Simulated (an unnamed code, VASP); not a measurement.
# BiBrO in two plane-wave programs

Wanted: the spread between two codes on one cell, functional and k mesh. The cell is taken from a series of runs on this material, whose earlier steps may have relaxed, scaled, displaced or heated it; both programs get it as it stands.

Main program and level: unnamed code; plane waves, with VASP 6.6.1 beside it; PBE.

### 1. Starting point

Symmetry: P4/nmm, No. 129, tetragonal system. The conventional cell has a = 3.916 Å, b = 3.916 Å, c = 8.077 Å, α = 90.00°, β = 90.00°, γ = 90.00°. Nearest to Bi lie 4 O at 2.32 Å and 4 Br at 3.18 Å. Nearest to Br lie 4 Bi at 3.18 Å. Nearest to O lie 4 Bi at 2.32 Å. Farther neighbours and most contacts between anions are not listed.

As a file:

```xyz
12
Lattice="3.9160 3.9160 0.0000 3.9160 -3.9160 0.0000 0.0000 0.0000 -8.0770" Properties=species:S:1:pos:R:3 pbc="T T T"
Bi    3.9160   -1.9580   -6.8331
Bi    3.9160    1.9580   -6.8331
Bi    1.9580    0.0000   -1.2439
Bi    5.8740    0.0000   -1.2439
Br    3.9160   -1.9580   -2.8027
Br    3.9160    1.9580   -2.8027
Br    1.9580    0.0000   -5.2743
Br    5.8740    0.0000   -5.2743
O     0.0000    0.0000    0.0000
O     3.9160    0.0000    0.0000
O     1.9580    1.9580    0.0000
O     1.9580   -1.9580    0.0000
```

### 2. VASP: single point, PBE

With cell and atoms fixed, the geometry can't cause a difference; cores, projectors, grids and the points listed under the comparison can.

Lines of VASP's logs that name or quote its potential files are left out.

INCAR reads:

```
SYSTEM = BiBrO
  PREC = Accurate
  ENCUT = 520
  EDIFF = 1E-7
  ISMEAR = 0
  SIGMA = 0.01
  LREAL = .False.
  LASPH = .True.
  NELM = 80
  ALGO = Normal
  ISIF = 2
  LWAVE = .False.
  LCHARG = .False.
  GGA = PE
  NBANDS = 68
```

POSCAR reads:

```
BiBrO
1.0
    3.9160000000      3.9160000000      0.0000000000
    3.9160000000     -3.9160000000      0.0000000000
    0.0000000000      0.0000000000     -8.0770000000
Bi Br O
4 4 4
Direct
    0.2500000000      0.7500000000      0.8460000000
    0.7500000000      0.2500000000      0.8460000000
    0.2500000000      0.2500000000      0.1540000000
    0.7500000000      0.7500000000      0.1540000000
    0.2500000000      0.7500000000      0.3470000000
    0.7500000000      0.2500000000      0.3470000000
    0.2500000000      0.2500000000      0.6530000000
    0.7500000000      0.7500000000      0.6530000000
    0.0000000000      0.0000000000      0.0000000000
    0.5000000000      0.5000000000      0.0000000000
    0.5000000000      0.0000000000      0.0000000000
    0.0000000000      0.5000000000      0.0000000000
```

KPOINTS reads:

```
Automatic mesh
0
Gamma
  4 4 4
  0 0 0
```

The projector-augmented-wave data sets are Bi_d, Br and O (PBE family, release 64).

On the command line:

```bash
$ mpirun -np 1 vasp_std > vasp.out
```

Numbers of over 12 decimals in the logs are rounded to 6 here.

The log of the run:

```text
[banner, memory and clock lines left out]
POSCAR found type information on POSCAR BiBrO
 POSCAR found :  3 types and      12 ions
 LDA part: xc-table for (Slater+PW92), standard interpolation
 POSCAR, INCAR and KPOINTS ok, starting setup
 FFT: planning ... GRIDC
 FFT: planning ... GRID_SOFT
 FFT: planning ... GRID
 WAVECAR not read
 entering main loop
N       E                     dE             d eps       ncg     rms          rms(c)
DAV:   1     0.143114727895E+04    0.14311E+04   -0.52945E+04  2448   0.184E+03
DAV:   2     0.194715952573E+03   -0.12364E+04   -0.11962E+04  2544   0.502E+02
DAV:   3    -0.454902962705E+02   -0.24021E+03   -0.22682E+03  2920   0.224E+02
DAV:   4    -0.632768369093E+02   -0.17787E+02   -0.17401E+02  2808   0.605E+01
DAV:   5    -0.640154894657E+02   -0.73865E+00   -0.73243E+00  3080   0.127E+01    0.177E+01
DAV:   6    -0.553300884086E+02    0.86854E+01   -0.30104E+01  3436   0.447E+01    0.688E+00
DAV:   7    -0.553436616398E+02   -0.13573E-01   -0.67645E+00  2592   0.107E+01    0.460E+00
DAV:   8    -0.553522951623E+02   -0.86335E-02   -0.13751E+00  3060   0.470E+00    0.186E+00
DAV:   9    -0.553301062728E+02    0.22189E-01   -0.10526E-01  3136   0.234E+00    0.692E-01
DAV:  10    -0.553325727132E+02   -0.24664E-02   -0.31962E-02  2832   0.113E+00    0.146E-01
DAV:  11    -0.553329130903E+02   -0.34038E-03   -0.30981E-03  3192   0.251E-01    0.832E-02
DAV:  12    -0.553330334578E+02   -0.12037E-03   -0.92504E-04  3188   0.125E-01    0.395E-02
DAV:  13    -0.553330222349E+02    0.11223E-04   -0.76773E-05  3168   0.614E-02    0.917E-03
DAV:  14    -0.553330242438E+02   -0.20089E-05   -0.11827E-05  2740   0.168E-02    0.708E-03
DAV:  15    -0.553330233872E+02    0.85661E-06   -0.18853E-06  3272   0.936E-03    0.924E-04
DAV:  16    -0.553330232589E+02    0.12829E-06   -0.51334E-07  2252   0.280E-03    0.987E-04
DAV:  17    -0.553330232571E+02    0.17844E-08   -0.21252E-08  1260   0.851E-04
   1 F= -.55333023E+02 E0= -.55333023E+02  d E =-.107830E-64
```

From OUTCAR (step 2):

```text
 ion  position               nearest neighbor table
   1  0.250  0.750  0.846-   9 2.32  10 2.32  11 2.32  12 2.32   7 3.18   8 3.18   7 3.18   8 3.18
                             3 3.72   3 3.72   4 3.72   4 3.72   2 3.92   2 3.92   2 3.92   2 3.92
   2  0.750  0.250  0.846-   9 2.32  10 2.32  11 2.32  12 2.32   7 3.18   8 3.18   8 3.18   7 3.18
                             4 3.72   3 3.72   3 3.72   4 3.72   1 3.92   1 3.92   1 3.92   1 3.92
   3  0.250  0.250  0.154-   9 2.32  10 2.32  11 2.32  12 2.32   5 3.18   6 3.18   5 3.18   6 3.18
                             1 3.72   1 3.72   2 3.72   2 3.72   4 3.92   4 3.92   4 3.92   4 3.92
   4  0.750  0.750  0.154-   9 2.32  10 2.32  11 2.32  12 2.32   5 3.18   6 3.18   6 3.18   5 3.18
                             2 3.72   1 3.72   1 3.72   2 3.72   3 3.92   3 3.92   3 3.92   3 3.92
   5  0.250  0.750  0.347-   3 3.18   4 3.18   3 3.18   4 3.18
   6  0.750  0.250  0.347-   3 3.18   4 3.18   4 3.18   3 3.18
   7  0.250  0.250  0.653-   1 3.18   2 3.18   1 3.18   2 3.18
   8  0.750  0.750  0.653-   1 3.18   2 3.18   2 3.18   1 3.18
   9  0.000  0.000  0.000-   1 2.32   2 2.32   3 2.32   4 2.32
  10  0.500  0.500  0.000-   1 2.32   2 2.32   3 2.32   4 2.32
  11  0.500  0.000  0.000-   1 2.32   2 2.32   3 2.32   4 2.32
  12  0.000  0.500  0.000-   1 2.32   2 2.32   3 2.32   4 2.32

   2 primitive cells build up your supercell.

   2 primitive cells build up your supercell.

----------------------------------------------------------------------------------------

  volume of cell :     123.8612

  direct lattice vectors                    reciprocal lattice vectors
     0.000000000  3.916000000  0.000000000     0.000000000  0.255362615  0.000000000
     3.916000000  0.000000000  0.000000000     0.255362615  0.000000000  0.000000000
     0.000000000  0.000000000 -8.077000000     0.000000000  0.000000000 -0.123808345

[...]
1     -17.9592      2.00000
      2     -17.9386      2.00000
      3     -17.9386      2.00000
      4     -17.7986      2.00000
      5     -17.7811      2.00000
      6     -17.7792      2.00000
      7     -17.7561      2.00000
      8     -17.7561      2.00000
      9     -17.7530      2.00000
     10     -17.7506      2.00000
     11     -17.7439      2.00000
     12     -17.7395      2.00000
     13     -17.7395      2.00000
     14     -17.7301      2.00000
     15     -17.7094      2.00000
     16     -17.7094      2.00000
     17     -17.7076      2.00000
     18     -17.7076      2.00000
     19     -17.7007      2.00000
     20     -17.6952      2.00000
     21     -14.0067      2.00000
     22     -12.8885      2.00000
     23     -12.8885      2.00000
     24     -12.1981      2.00000
     25      -9.3240      2.00000
     26      -8.9075      2.00000
     27      -8.8357      2.00000
     28      -8.8357      2.00000
     29      -5.4502      2.00000
     30      -5.4383      2.00000
     31      -5.4383      2.00000
     32      -3.8560      2.00000
     33      -0.4099      2.00000
     34      -0.4047      2.00000
     35      -0.4047      2.00000
     36      -0.0754      2.00000
     37       1.0744      2.00000
     38       1.0744      2.00000
     39       1.4529      2.00000
     40       1.6828      2.00000
     41       1.8615      2.00000
     42       1.9988      2.00000
     43       2.3382      2.00000
     44       2.3382      2.00000
     45       2.4566      2.00000
     46       2.4566      2.00000
     47       3.1631      2.00000
     48       3.1955      2.00000
     49       3.1955      2.00000
     50       3.2107      2.00000
     51       3.3665      2.00000
     52       3.7547      2.00000
     53       3.7600      2.00000
     54       3.7600      2.00000
     55       3.8280      2.00000
[...]
67      10.3166      0.00000
     68      10.3166      0.00000

 k-point    17 :       0.5000    0.2500    0.5000
  band No.  band energies     occupation
      1     -17.9444      2.00000
      2     -17.9444      2.00000
      3     -17.8721      2.00000
      4     -17.8721      2.00000
      5     -17.7703      2.00000
      6     -17.7703      2.00000
      7     -17.7672      2.00000
      8     -17.7672      2.00000
      9     -17.7544      2.00000
     10     -17.7544      2.00000
     11     -17.7494      2.00000
     12     -17.7494      2.00000
     13     -17.7280      2.00000
     14     -17.7280      2.00000
     15     -17.7133      2.00000
     16     -17.7133      2.00000
     17     -17.7027      2.00000
     18     -17.7027      2.00000
     19     -17.7009      2.00000
     20     -17.7009      2.00000
     21     -13.4885      2.00000
     22     -13.4885      2.00000
     23     -12.5565      2.00000
     24     -12.5565      2.00000
     25      -9.0632      2.00000
     26      -9.0632      2.00000
     27      -8.8502      2.00000
     28      -8.8502      2.00000
     29      -5.4941      2.00000
     30      -5.4941      2.00000
     31      -4.6518      2.00000
     32      -4.6518      2.00000
     33      -0.4454      2.00000
     34      -0.4454      2.00000
     35       0.4007      2.00000
     36       0.4007      2.00000
     37       0.7283      2.00000
     38       0.7283      2.00000
     39       1.1114      2.00000
     40       1.1114      2.00000
     41       1.4859      2.00000
     42       1.4859      2.00000
     43       2.1516      2.00000
     44       2.1516      2.00000
     45       2.8957      2.00000
     46       2.8957      2.00000
     47       3.1788      2.00000
     48       3.1788      2.00000
     49       3.4962      2.00000
     50       3.4962      2.00000
     51       3.5551      2.00000
     52       3.5551      2.00000
     53       4.0278      2.00000
     54       4.0278      2.00000
[...]
67      10.0766      0.00000
     68      10.0766      0.00000

 k-point    18 :       0.5000    0.5000    0.5000
  band No.  band energies     occupation
      1     -17.9084      2.00000
      2     -17.9084      2.00000
      3     -17.9084      2.00000
      4     -17.9084      2.00000
      5     -17.7669      2.00000
      6     -17.7669      2.00000
      7     -17.7669      2.00000
      8     -17.7669      2.00000
      9     -17.7662      2.00000
     10     -17.7662      2.00000
     11     -17.7662      2.00000
     12     -17.7662      2.00000
     13     -17.7133      2.00000
     14     -17.7133      2.00000
     15     -17.7133      2.00000
     16     -17.7133      2.00000
     17     -17.6989      2.00000
     18     -17.6989      2.00000
     19     -17.6989      2.00000
     20     -17.6989      2.00000
     21     -13.0504      2.00000
     22     -13.0504      2.00000
     23     -13.0504      2.00000
     24     -13.0504      2.00000
     25      -8.9318      2.00000
     26      -8.9318      2.00000
     27      -8.9318      2.00000
     28      -8.9318      2.00000
     29      -5.1147      2.00000
     30      -5.1147      2.00000
     31      -5.1147      2.00000
     32      -5.1147      2.00000
     33       0.3249      2.00000
     34       0.3249      2.00000
     35       0.3249      2.00000
     36       0.3249      2.00000
     37       0.9277      2.00000
     38       0.9277      2.00000
     39       0.9277      2.00000
     40       0.9277      2.00000
     41       1.0442      2.00000
     42       1.0442      2.00000
     43       1.0442      2.00000
     44       1.0442      2.00000
     45       3.3853      2.00000
     46       3.3853      2.00000
     47       3.3853      2.00000
     48       3.3853      2.00000
     49       3.6944      2.00000
     50       3.6944      2.00000
     51       3.6944      2.00000
     52       3.6944      2.00000
     53       4.1694      2.00000
     54       4.1694      2.00000
[...]
67       9.5618      0.00000
     68       9.5618      0.00000

------------------------ aborting loop because EDIFF is reached ----------------------------------------

  FORCE on cell =-STRESS in cart. coord.  units (eV):
  Direction    XX          YY          ZZ          XY          YZ          ZX
  --------------------------------------------------------------------------------------
  augment   531.37978   531.37978   527.28008     0.00000    -0.00000    -0.00000
  -------------------------------------------------------------------------------------
  Total        6.2839825      6.2839825      6.0723792      0.0000000     -0.0000000      0.0000000
  in kB       40.6424710     40.6424710     39.2738994      0.0000000     -0.0000000      0.0000000
  external PRESSURE =      40.1862805 kB  Pullay stress =       0.0000000 kB

 VOLUME and BASIS-vectors are now :
 -----------------------------------------------------------------------------
  energy-cutoff  :      520.00
  volume of cell :      247.72
      direct lattice vectors                 reciprocal lattice vectors
     3.916000000  3.916000000  0.000000000     0.127681307  0.127681307  0.000000000
     3.916000000 -3.916000000  0.000000000     0.127681307 -0.127681307  0.000000000
     0.000000000  0.000000000 -8.077000000     0.000000000  0.000000000 -0.123808345

 POSITION                                       TOTAL-FORCE (eV/Angst)
 -----------------------------------------------------------------------------------
      3.91600     -1.95800     -6.83314         0.000000     -0.000000      0.454296
      3.91600      1.95800     -6.83314        -0.000000     -0.000000      0.454296
      1.95800      0.00000     -1.24386        -0.000000      0.000000     -0.454296
      5.87400      0.00000     -1.24386         0.000000     -0.000000     -0.454296
      3.91600     -1.95800     -2.80272        -0.000000      0.000000      0.009123
      3.91600      1.95800     -2.80272         0.000000     -0.000000      0.009123
      1.95800      0.00000     -5.27428         0.000000     -0.000000     -0.009123
      5.87400      0.00000     -5.27428        -0.000000      0.000000     -0.009123
      0.00000      0.00000      0.00000         0.000000      0.000000     -0.000000
      3.91600      0.00000      0.00000         0.000000      0.000000     -0.000000
      1.95800      1.95800      0.00000         0.000000      0.000000     -0.000000
      1.95800     -1.95800      0.00000         0.000000      0.000000     -0.000000
 -----------------------------------------------------------------------------------
    total drift:                                0.000000     -0.000000     -0.000000

  FREE ENERGIE OF THE ION-ELECTRON SYSTEM (eV)
  ---------------------------------------------------
  free  energy   TOTEN  =       -55.3330232571 eV

  energy  without entropy=      -55.3330232571  energy(sigma->0) =      -55.33302326
```

The run ends at a pressure of 4.02 GPa, with forces up to 0.45 eV/Å.

(Continued in part 2 of 2.)

[Lines on the potential files, build, host, timing and source positions are cut from VASP's logs without a mark.]

[Logs are printed without paths, hosts, clocks, repeated set-up lines and the standing remarks that a program may print on its own settings, such as how far it seeks lower states.]

[Hosts, paths, dates, database ids (printed as entryN), source tags and the programs' standing remarks are cut or masked in the printed files.]

[VASP runs that did not converge can be left out without a line of their own.]
